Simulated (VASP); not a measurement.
# Te2Pt (Moncheite): structure and properties in VASP, part 3 of 5

What structure and properties does LDA give Te2Pt (Moncheite), and how near are they to the measured ones? The start is a cell from a database of measured crystal structures.

VASP 6.6.1, plane waves and PAW; the level of theory is named at each step.

Still holding for the runs below: The k-mesh is coarse for a metal.

So far. Step 4 (Density, ELF and potential (LDA)): In this run the pressure is 0.03 GPa, small enough to go on. Step 5 (Bands along the symmetry lines (LDA)): There is no gap at this level. The relaxed cell has a = 4.017, c = 5.122 Å (conventional setting).

The database entry behind the starting cell differs from later determinations by our own check (about 0.4 % short, ideal inner coordinate), so it need not match the best structure at ambient conditions.

**6. Total and projected DOS (LDA)**

Level of this step: LDA; plane waves and PAW (Te, Pt) (VASP).

Here the states are counted by energy and projected on the atoms. The mesh is finer than in the run before.

File INCAR:

```
SYSTEM = Te2Pt
PREC = Accurate
ENCUT = 400
EDIFF = 1E-06
NELM = 100
ISMEAR = -5
SIGMA = 0.05
LREAL = .FALSE.
ALGO = Normal
GGA = CA
NBANDS = 24
LASPH = .TRUE.
LORBIT = 11
LWAVE = .FALSE.
LCHARG = .FALSE.
KPAR = 2
NEDOS = 2001
```

File POSCAR:

```
Te2Pt
1.0
    4.0172852372      0.0000000000      0.0000000000
   -2.0086426186      3.4790710697      0.0000000000
    0.0000000000      0.0000000000      5.1216661010
Te Pt
2 1
Direct
    0.3333333333      0.6666666667      0.2623624959
    0.6666666667      0.3333333333      0.7376375041
    0.0000000000      0.0000000000      0.0000000000
```

File KPOINTS:

```
Automatic mesh
0
Gamma
8 8 6
0 0 0
```

PAW data sets: Te and Pt (LDA family, release 64).

Started as:

```bash
$ mpirun -np 2 vasp_std
```

What it wrote:

```text
[... set-up lines as in an earlier step ...]
 entering main loop
       N       E                     dE             d eps       ncg     rms          rms(c)
DAV:   1     0.787165279631E+02    0.78717E+02   -0.76421E+03  2504   0.625E+02
DAV:   2    -0.132975194924E+02   -0.92014E+02   -0.87955E+02  2960   0.144E+02
DAV:   3    -0.168050602534E+02   -0.35075E+01   -0.34888E+01  3032   0.271E+01
DAV:   4    -0.168482637231E+02   -0.43203E-01   -0.43191E-01  2856   0.348E+00
DAV:   5    -0.168493161641E+02   -0.10524E-02   -0.10520E-02  3064   0.516E-01    0.137E+01
DAV:   6    -0.165486750080E+02    0.30064E+00   -0.17244E+00  2688   0.893E+00    0.868E+00
DAV:   7    -0.164270543322E+02    0.12162E+00   -0.40282E-01  2536   0.500E+00    0.399E+00
DAV:   8    -0.163925033629E+02    0.34551E-01   -0.81121E-02  3104   0.187E+00    0.810E-01
DAV:   9    -0.163927180406E+02   -0.21468E-03   -0.43209E-03  2840   0.357E-01    0.406E-01
DAV:  10    -0.163927341513E+02   -0.16111E-04   -0.38906E-04  2992   0.108E-01    0.755E-02
DAV:  11    -0.163927180364E+02    0.16115E-04   -0.78699E-05  2872   0.408E-02    0.219E-02
DAV:  12    -0.163927119641E+02    0.60722E-05   -0.31176E-06  2992   0.102E-02    0.105E-02
DAV:  13    -0.163927057363E+02    0.62278E-05   -0.64253E-07  1952   0.353E-03    0.410E-03
DAV:  14    -0.163927031391E+02    0.25972E-05   -0.66845E-08  1608   0.147E-03    0.126E-03
DAV:  15    -0.163927029320E+02    0.20706E-06   -0.75607E-09  1528   0.455E-04
   1 F= -.16392703E+02 E0= -.16392703E+02  d E =0.000000E+00
 -----------------------------------------------------------------------------
|                                                                             |
|           W    W    AA    RRRRR   N    N  II  N    N   GGGG   !!!           |
|           W    W   A  A   R    R  NN   N  II  NN   N  G    G  !!!           |
|           W    W  A    A  R    R  N N  N  II  N N  N  G       !!!           |
|           W WW W  AAAAAA  RRRRR   N  N N  II  N  N N  G  GGG   !            |
|           WW  WW  A    A  R   R   N   NN  II  N   NN  G    G                |
|           W    W  A    A  R    R  N    N  II  N    N   GGGG   !!!           |
|                                                                             |
|     Tetrahedron method does not include variations of the Fermi             |
|     occupations, so forces and stress will be inaccurate. We suggest        |
|     using a different smearing scheme ISMEAR = 1 or 2 for metals in         |
|     relaxations.                                                            |
|                                                                             |
 -----------------------------------------------------------------------------
```

The job ended after 52 s (2 MPI ranks of AMD EPYC 7R43, shared host; peak memory 0.29 GiB).

Parts of OUTCAR (step 6):

```text
   k-points           NKPTS =     50   k-points in BZ     NKDIM =     50   number of bands    NBANDS=     24

   NELECT =      22.0000    total number of electrons

 E-fermi :   8.9821

 k-point     1 :       0.0000    0.0000    0.0000
  band No.  band energies     occupation
    ...
      6       5.0634      2.00000
      7       5.0634      2.00000
      8       6.1951      2.00000
      9       8.4302      2.00000
     10       8.4302      2.00000
     11       9.8393     -0.21739
     12       9.8393      0.00000
     13      10.5413      0.00000
     14      11.4544      0.00000
     15      13.1996      0.00000
    ...

  Total        0.0974571      0.0974571     -0.1739800      0.0000000      0.0000000      0.0000000
  in kB        2.1813073      2.1813073     -3.8940608      0.0000000      0.0000000      0.0000000
  external PRESSURE =       0.1561846 kB  Pullay stress =       0.0000000 kB

 POSITION                                       TOTAL-FORCE (eV/Angst)
 -----------------------------------------------------------------------------------
     -0.00000      2.31938      1.34373         0.000000      0.000000      0.008394
      2.00864      1.15969      3.77793        -0.000000      0.000000     -0.008394
      0.00000      0.00000      0.00000        -0.000000      0.000000      0.000000
 -----------------------------------------------------------------------------------
    total drift:                                0.000000     -0.000000     -0.000000

  FREE ENERGIE OF THE ION-ELECTRON SYSTEM (eV)
  ---------------------------------------------------
  free  energy   TOTEN  =       -16.3927029320 eV

  energy  without entropy=      -16.3927029320  energy(sigma->0) =      -16.39270293

[... 6 parts as in an earlier step ...]

[... 10 further parts left out ...]
```

With tetrahedra the forces and stress of a metal are not exact derivatives of the energy.

This step gave:

```
SCF cycles             : 15
irreducible k-points   : 50
free energy (TOTEN)    : -16.39 eV
Fermi energy           : 8.982 eV
pressure               : 0.01562 GPa
DOS at the Fermi level : 1.049 states/eV/cell
```

The density of states has structure finer than the step of the table below, so its rows give means over 0.5 eV, whole bins alone (the curve runs from -12.0 to 6.53 eV). Peaks (eV: height): total -11.81: 5.09, -5.42: 5.33, -4.12: 7.2, -3.54: 7.32; Pt d -5.67: 2.56, -5.42: 2.48, -4.12: 4.92, -3.54: 5.61; Te p -5.67: 1.03, -5.42: 1.10, -1.82: 0.873, 1.86: 0.962; Pt p -2.64: 0.190, -1.66: 0.188, 4.97: 0.178, 6.37: 0.276; Te s -11.81: 3.30.

States under -12.0 eV and over 6.5 eV are left out. Table of density of states by energy, zero at the Fermi level; means over each step; values in states/eV/cell:

```tsv
energy (eV)	total	Pt d	Te p	Pt p	Te s	Pt s	Te d
-11.5	1.52	0.102	0.0142	0.0307	0.997	0.0142	7.9e-4
-11.0	0.332	0.0158	0.00278	0.00834	0.227	0.00184	1.5e-4
-10.5	0.00194	3.2e-5	1.0e-5	6.0e-5	0.00137	9.7e-6	0
-10.0	0	0	0	0	0	0	0
-9.5	0	0	0	0	0	0	0
-9.0	0	0	0	0	0	0	0
-8.5	0	0	0	0	0	0	0
-8.0	0	0	0	0	0	0	0
-7.5	0.0286	0.00398	0.00732	1.5e-4	4.0e-4	0.00460	1.0e-4
-7.0	1.11	0.161	0.281	0.00905	0.0208	0.182	0.00523
-6.5	2.52	0.600	0.636	0.0367	0.0435	0.227	0.0114
-6.0	2.69	1.03	0.635	0.0549	0.0310	0.0655	0.0141
-5.5	4.42	2.11	0.902	0.0726	0.0614	0.129	0.0373
-5.0	1.67	0.750	0.307	0.0292	0.0599	0.0639	0.0164
-4.5	3.74	2.02	0.562	0.0745	0.0710	0.101	0.0384
-4.0	3.84	2.60	0.390	0.0605	0.0503	0.0345	0.0344
-3.5	4.31	3.04	0.296	0.0518	0.0520	0.164	0.0359
-3.0	2.70	1.19	0.542	0.125	0.0476	0.0762	0.0225
-2.5	2.49	0.915	0.641	0.166	0.0301	0.0178	0.0215
-2.0	2.15	0.628	0.662	0.147	0.0458	0.0180	0.0205
-1.5	2.09	0.443	0.740	0.163	0.0515	0.0191	0.0242
-1.0	1.33	0.210	0.523	0.103	0.0325	0.0112	0.0181
-0.5	0.558	0.0976	0.211	0.0338	0.0220	0.00646	0.00913
0.0	0.972	0.288	0.283	0.0233	0.0481	0.0115	0.0209
0.5	1.79	0.515	0.548	0.0382	0.0717	0.0198	0.0430
1.0	1.69	0.420	0.597	0.0385	0.0535	0.0195	0.0396
1.5	2.03	0.462	0.804	0.0374	0.0478	0.0262	0.0432
2.0	1.63	0.365	0.706	0.0226	0.0272	0.0140	0.0281
2.5	0.205	0.0445	0.0921	0.00215	0.00294	0.00294	0.00374
3.0	0.215	0.0110	0.0288	0.00716	0.00415	0.0432	0.0248
3.5	1.53	0.110	0.237	0.0598	0.0359	0.265	0.164
4.0	1.66	0.0856	0.276	0.0801	0.0426	0.279	0.174
4.5	1.25	0.0684	0.185	0.0416	0.0379	0.139	0.138
5.0	2.32	0.135	0.264	0.119	0.0641	0.144	0.291
5.5	0.895	0.0523	0.0823	0.0571	0.0149	0.0191	0.136
6.0	1.68	0.0790	0.131	0.168	0.0415	0.0256	0.283
```

The finer mesh and the other smearing move the Fermi level by +0.04 eV from the 6×6×4 run, a small shift, which tests the Fermi level alone. Of the states within 0.3 eV of the Fermi level, the largest shares in the PAW spheres are Te p 29 % and Pt d 29 %. The rest lies in smaller channels or between the spheres.

(Continued in part 4 of 5.)

[Lines on the potential files, build, host, timing and source positions are cut from VASP's logs without a mark.]

[Logs are printed without paths, hosts, clocks, repeated set-up lines and the standing remarks that a program may print on its own settings, such as how far it seeks lower states.]

[Hosts, paths, dates, database ids (printed as entryN), source tags and the programs' standing remarks are cut or masked in the printed files.]

[A measured line is paired with the nearest computed mode of its activity, which favours agreement.]

[In band tables of VASP the shares of atoms and orbitals are scaled to a sum of 1 inside the atoms' spheres.]
